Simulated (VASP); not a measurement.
# A VASP study of ZrGe2Mo (r2SCAN): structure first, properties next, part 2 of 2

What structure does ZrGe2Mo take at this level, and what are its properties? The cell is invented: it takes the structure of a Materials Project entry for ZrMoC2 (space group 166 there), with some of its atoms replaced by other elements, volume scaled by an estimate. It may not be a known or stable phase.

VASP 6.6.1; r2SCAN; plane waves and PAW (Mo_sv, Zr_sv, Ge_d); invented cell.

Still holding for the runs below: The k-mesh is coarse for a metal.

So far. Step 3 (Full relaxation (r2SCAN)): It ends with a largest force of 0.008 eV/Å and a pressure of 0.03 GPa. The relaxed cell has a = 3.719, c = 18.392 Å (conventional setting).

## Step 4: Density, ELF and potential (r2SCAN)

A single point on the relaxed cell gives a clean self-consistent state, with density, ELF and potential written out.

INCAR reads:

```
SYSTEM = ZrGe2Mo
PREC = Accurate
ENCUT = 410
EDIFF = 1E-06
NELM = 100
ISMEAR = 0
SIGMA = 0.05
LREAL = .FALSE.
ALGO = Normal
METAGGA = R2SCAN
LASPH = .TRUE.
NBANDS = 33
LORBIT = 11
LWAVE = .FALSE.
LCHARG = .TRUE.
ISIF = 2
LELF = .TRUE.
LVHAR = .TRUE.
```

POSCAR reads:

```
ZrGe2Mo
1.0
    1.8595079938      1.0735871072      6.1306764934
   -1.8595079938      1.0735871072      6.1306764934
    0.0000000000     -2.1471753466      6.1306765056
Mo Zr Ge
1 1 2
Direct
    0.0000000000      0.0000000000      0.0000000000
    0.5000000000      0.5000000000      0.5000000000
    0.2565671839      0.2565671839      0.2565671839
    0.7434328161      0.7434328161      0.7434328161
```

KPOINTS reads:

```
Automatic mesh
0
Gamma
7 7 7
0 0 0
```

The projector-augmented-wave data sets are Mo_sv, Zr_sv and Ge_d (PBE family, release 64).

Run with:

```console
$ mpirun -np 2 vasp_std
```

The log of the run:

```text
[banner, memory and clock lines left out]
running    2 mpi-ranks, on    1 nodes
 distrk:  each k-point on    2 cores,    1 groups
 distr:  one band on    1 cores,    2 groups

 POSCAR found type information on POSCAR MoZrGe
 POSCAR found :  3 types and       4 ions
 [... a notice as in an earlier step ...]

 LDA part: xc-table for (None), standard interpolation
|                                                                             |
|           W    W    AA    RRRRR   N    N  II  N    N   GGGG   !!!           |
|           W    W   A  A   R    R  NN   N  II  NN   N  G    G  !!!           |
|           W    W  A    A  R    R  N N  N  II  N N  N  G       !!!           |
|           W WW W  AAAAAA  RRRRR   N  N N  II  N  N N  G  GGG   !            |
|           WW  WW  A    A  R   R   N   NN  II  N   NN  G    G                |
|           W    W  A    A  R    R  N    N  II  N    N   GGGG   !!!           |
|                                                                             |
|     The number of bands has been changed from the values supplied in        |
|     The orbitals not found in the WAVECAR file will be initialized with     |
|     random numbers, which is usually adequate. For correlated               |
|     calculations, however, you should redo the groundstate calculation.     |
|     I found NBANDS = 33. Now, NBANDS = 34.                                  |
|                                                                             |

 POSCAR, INCAR and KPOINTS ok, starting setup
 FFT: planning ... GRIDC
 FFT: planning ... GRID_SOFT
 FFT: planning ... GRID
 WAVECAR not read
 entering main loop
       N       E                     dE             d eps       ncg     rms          rms(c)
DAV:   1     0.482345414481E+03    0.48235E+03   -0.24328E+04  3726   0.332E+03
DAV:   2    -0.126711873502E+02   -0.49502E+03   -0.48288E+03  3016   0.744E+02
DAV:   3    -0.877889647699E+02   -0.75118E+02   -0.73664E+02  4074   0.192E+02
DAV:   4    -0.931659743332E+02   -0.53770E+01   -0.52894E+01  4508   0.466E+01
DAV:   5    -0.933522691300E+02   -0.18629E+00   -0.18607E+00  4428   0.735E+00    0.229E+01
DAV:   6    -0.777780396385E+02    0.15574E+02   -0.17707E+01  4302   0.334E+01    0.559E+00
DAV:   7    -0.778425747840E+02   -0.64535E-01   -0.12574E+01  3850   0.137E+01    0.514E+00
DAV:   8    -0.773186059628E+02    0.52397E+00   -0.33571E+00  3522   0.567E+00    0.170E+00
DAV:   9    -0.773734939657E+02   -0.54888E-01   -0.16444E-01  3664   0.209E+00    0.636E-01
DAV:  10    -0.773804558393E+02   -0.69619E-02   -0.14267E-02  4148   0.938E-01    0.258E-01
DAV:  11    -0.773814817444E+02   -0.10259E-02   -0.39028E-03  4146   0.357E-01    0.874E-02
DAV:  12    -0.773815407146E+02   -0.58970E-04   -0.82875E-04  4036   0.211E-01    0.563E-02
DAV:  13    -0.773815435772E+02   -0.28626E-05   -0.98984E-05  3946   0.569E-02    0.120E-02
DAV:  14    -0.773815443202E+02   -0.74297E-06   -0.11159E-05  3408   0.237E-02    0.469E-03
DAV:  15    -0.773815429892E+02    0.13310E-05   -0.61161E-07  1824   0.604E-03    0.172E-03
DAV:  16    -0.773815429557E+02    0.33453E-07   -0.18804E-07  1672   0.363E-03
   1 F= -.77381543E+02 E0= -.77381063E+02  d E =-.959167E-03
```

Run time: 18 min. Hardware: 2 MPI ranks of AMD EPYC 7R43, shared host; peak memory 0.42 GiB.

OUTCAR, selected parts (step 4):

```text
  LATTYP: Found a trigonal (rhomboedric) cell.
 ALAT       =     6.4958104592
 COS(alpha) =     0.8361073722

The static configuration has the point symmetry D_3d.

 Found     44 irreducible k-points:

   k-points           NKPTS =     44   k-points in BZ     NKDIM =     44   number of bands    NBANDS=     34

   ENCUT  =  410.0 eV  30.13 Ry    5.49 a.u.  10.72 10.72 10.72*2*pi/ulx,y,z

   NELECT =      54.0000    total number of electrons

 E-fermi :   9.1339

 k-point     1 :       0.0000    0.0000    0.0000
  band No.  band energies     occupation
    ...
     24       7.9798      2.00000
     25       7.9798      2.00000
     26       8.1360      2.00000
     27       9.0164      1.99911
     28       9.0164      1.99911
     29      10.7738      0.00000
     30      10.7738      0.00000
     31      11.4613      0.00000
     32      11.5055      0.00000
     33      11.5055      0.00000
    ...

 k-point     2 :       0.1429    0.0000    0.0000
  band No.  band energies     occupation
    ...
     24       7.3118      2.00000
     25       7.7366      2.00000
     26       7.8563      2.00000
     27       8.2635      2.00000
     28       9.1018      1.63571
     29      10.3632      0.00000
     30      10.4841      0.00000
     31      11.3066      0.00000
     32      11.5830      0.00000
     33      12.3171      0.00000
    ...

  Total        0.0192656      0.0192656      0.0008140      0.0000000     -0.0000000      0.0000000
  in kB        0.4203380      0.4203380      0.0177596      0.0000000     -0.0000000      0.0000000
  external PRESSURE =       0.2861452 kB  Pullay stress =       0.0000000 kB

 POSITION                                       TOTAL-FORCE (eV/Angst)
 -----------------------------------------------------------------------------------
      0.00000      0.00000      0.00000        -0.000000     -0.000000     -0.000000
      0.00000     -0.00000      9.19601         0.000000     -0.000000     -0.000000
      0.00000     -0.00000      4.71879        -0.000000      0.000000     -0.006929
      0.00000     -0.00000     13.67324        -0.000000     -0.000000      0.006929
 -----------------------------------------------------------------------------------
    total drift:                                0.000000      0.000000      0.000000

  FREE ENERGIE OF THE ION-ELECTRON SYSTEM (eV)
  ---------------------------------------------------
  free  energy   TOTEN  =       -77.3815429557 eV

  energy  without entropy=      -77.3805837886  energy(sigma->0) =      -77.38106337

[... 4 parts as in an earlier step ...]

[... 7 further parts left out ...]
```

This step gave:

| Property | Result |
| --- | --- |
| SCF cycles | 16 |
| bands | 34 |
| free energy (TOTEN) | -77.3815 eV |
| energy at zero smearing | -77.3811 eV |
| pressure | 0.02861 GPa |

Valence electrons inside each PAW sphere by angular momentum. Sphere charges, by row:

```
atom  s (e)  p (e)  d (e)  tot (e)
 Mo1  2.251  6.139  3.961    12.35
 Zr2  2.139   5.98  1.641    9.759
 Ge3  1.132  1.428  10.04     12.6
 Ge4  1.132  1.428  10.04     12.6
```

Electrostatic potential energy in the ac plane of the cell as run, not the conventional one, at fractional y = 0.000, with atoms of Mo within 0.2 Å of it. With pseudopotentials it is smooth inside the atoms' cores, unlike the true potential.

Values in eV, 10 rows by 16 columns, each cell a mean:
```
-58 -61 -49 -19  -2   0   0   1   1   1   2   2   2   0 -14 -42
-21 -42 -50 -40 -16  -3  -2  -3  -3  -1   0   1   2   3   2  -3
  1  -4 -14 -21 -17  -5  -3  -5 -14 -13  -5  -1   1   2   2   2
  2   0  -2  -3  -3  -2  -1  -1  -6 -18 -21 -11  -3   0   1   2
  1   0  -2  -5  -8  -4   0   1   1  -3 -11 -17 -10  -2   0   1
  1   1   0  -4 -14 -19 -12  -2   1   1  -1  -3  -5  -3  -1   1
  2   2   1   0  -3 -12 -21 -16  -5  -1  -2  -5  -6  -3  -1   1
  1   2   2   2   0  -1  -5 -10  -9  -3  -3 -12 -27 -30 -19  -5
-22  -3   2   3   2   1   0   0  -1  -1  -1  -4 -24 -48 -56 -46
-59 -41 -12   0   2   2   2   1   1   1   1   1  -3 -24 -53 -61
```
Columns run along a (6.5 Å; values clipped at the 3rd and 97th percentile), rows up along c (6.5 Å). Atoms in or near the plane, at fractional coordinates: Mo at (0.00, 0.00).

ELF in the ac plane of the cell as run, not the conventional one, at fractional y = 0.000, with atoms of Mo within 0.2 Å of it. It is the smooth field of the valence electrons, not physical close to the nuclei.

Ten even steps from '0' (0.15) to '9' (0.72), each cell a mean:
```
569425665422232049
989833677642111104
489952677764100110
136752466677410012
432331256667741013
565310036666774112
567653125666677422
467666534666667642
357666664466666764
346766666445666775
324676666632356776
411477666651024666
420147766663012235
220014776665135532
111001467666337984
400100146777526999
950122124566633886
494124433345541495
```
Columns run along a (6.5 Å), rows up along c (6.5 Å). Atoms in or near the plane, at fractional coordinates: Mo at (0.00, 0.00).

Valence density in the ac plane of the cell as run, not the conventional one, at fractional y = 0.000, with atoms of Mo within 0.2 Å of it. It is the smooth field of the valence electrons, not physical close to the nuclei.

Ten steps, logarithmic in the rise over the least value, from '0' (0.1 e/Å³) to '9' (7.2 e/Å³), each cell a mean:
```
998532111110001268
899742222210000136
588863333221000012
256764333332100001
124554333443210000
122333223454321000
122332222345432100
112333221234543211
112333321123443221
112334432112333321
101234543222233321
100123454322233321
100012344332344322
100001233333356643
310000123333357875
631000012222246898
963100001112225899
996311111111112589
```
Columns run along a (6.5 Å), rows up along c (6.5 Å). Atoms in or near the plane, at fractional coordinates: Mo at (0.00, 0.00).

In this run the pressure is 0.03 GPa, small enough to go on.

## Step 5: Bands along the symmetry lines (r2SCAN)

The mesh alone shows little of the dispersion and can miss band extrema, so KPOINTS_OPT adds a path through the symmetry points after the self-consistent cycle.

Changes to INCAR since step 4:

```diff
@@ -11,8 +11,6 @@
 LASPH = .TRUE.
-NBANDS = 33
+NBANDS = 41
 LORBIT = 11
 LWAVE = .FALSE.
-LCHARG = .TRUE.
-ISIF = 2
-LELF = .TRUE.
-LVHAR = .TRUE.
+LCHARG = .FALSE.
+KPAR = 2
```

POSCAR is that of step 4.

KPOINTS is that of step 4.

KPOINTS_OPT reads:

```
Line mode
16
Line-mode
Reciprocal
  0.00000000   0.00000000   0.00000000 GAMMA
  0.50000000   0.00000000   0.00000000 L

  0.50000000   0.00000000   0.00000000 L
  0.50000000   0.18711071  -0.18711071 B1

  0.81288929   0.50000000   0.18711071 B
  0.50000000   0.50000000   0.50000000 Z

  0.50000000   0.50000000   0.50000000 Z
  0.00000000   0.00000000   0.00000000 GAMMA

  0.00000000   0.00000000   0.00000000 GAMMA
  0.34355536   0.00000000  -0.34355536 X

  0.65644464   0.34355536   0.00000000 Q
  0.50000000   0.50000000   0.00000000 F

  0.50000000   0.50000000   0.00000000 F
  0.65644464   0.65644464   0.18711071 P1

  0.65644464   0.65644464   0.18711071 P1
  0.50000000   0.50000000   0.50000000 Z

  0.50000000   0.00000000   0.00000000 L
  0.81288929   0.34355536   0.34355536 P
```

Run with:

```console
$ mpirun -np 2 vasp_std
```

The log of the run:

```text
[... set-up lines as in an earlier step ...]
 entering main loop
       N       E                     dE             d eps       ncg     rms          rms(c)
DAV:   1     0.456873881814E+03    0.45687E+03   -0.22976E+04  4955   0.278E+03
DAV:   2    -0.159970758653E+02   -0.47287E+03   -0.44966E+03  3616   0.680E+02
DAV:   3    -0.883949196413E+02   -0.72398E+02   -0.70764E+02  4807   0.160E+02
DAV:   4    -0.932303325153E+02   -0.48354E+01   -0.47085E+01  5395   0.390E+01
[...]
DAV:  12    -0.773815686315E+02   -0.17145E-03   -0.50798E-04  4905   0.190E-01    0.557E-02
DAV:  13    -0.773815429929E+02    0.25639E-04   -0.90480E-05  4256   0.567E-02    0.102E-02
DAV:  14    -0.773815440744E+02   -0.10816E-05   -0.13097E-05  4556   0.224E-02    0.425E-03
 hard stop encountered!  aborting job ...
 [... a notice as in an earlier step ...]

 soft stop encountered!  aborting job ...
```

Run time: 13 min. Hardware: 2 MPI ranks.

The run was stopped at its time limit, by a STOPCAR file.

More ranks or a longer limit would be the way on.

## Step 6: Outcome

| Quantity | Value |
| --- | --- |
| relaxed volume | 18.36 Å³/atom |
| relaxed conventional cell a, b, c | 3.719, 3.719, 18.392 Å; angles 90.0, 90.0, 120.0° |
| space group after relaxing, within 0.02 Å | R-3m (No. 166) |

With r2SCAN, ZrGe2Mo relaxes to 18.36 Å³/atom in space group R-3m (held by the symmetry of the run). Not obtained: bands along the symmetry lines (r2SCAN), because the run hit its time limit. Spin-orbit coupling is left out; it would split some degenerate bands. The k-sampling is coarse for a metal, so the Fermi level, pressures and the shape of the cell carry errors. No search among competing phases was made. All values are for a static lattice at zero temperature.

[Lines on the potential files, build, host, timing and source positions are cut from VASP's logs without a mark.]

[Logs are printed without paths, hosts, clocks, repeated set-up lines and the standing remarks that a program may print on its own settings, such as how far it seeks lower states.]

[Hosts, paths, dates, database ids (printed as entryN), source tags and the programs' standing remarks are cut or masked in the printed files.]

[A measured line is paired with the nearest computed mode of its activity, which favours agreement.]

[In band tables of VASP the shares of atoms and orbitals are scaled to a sum of 1 inside the atoms' spheres.]
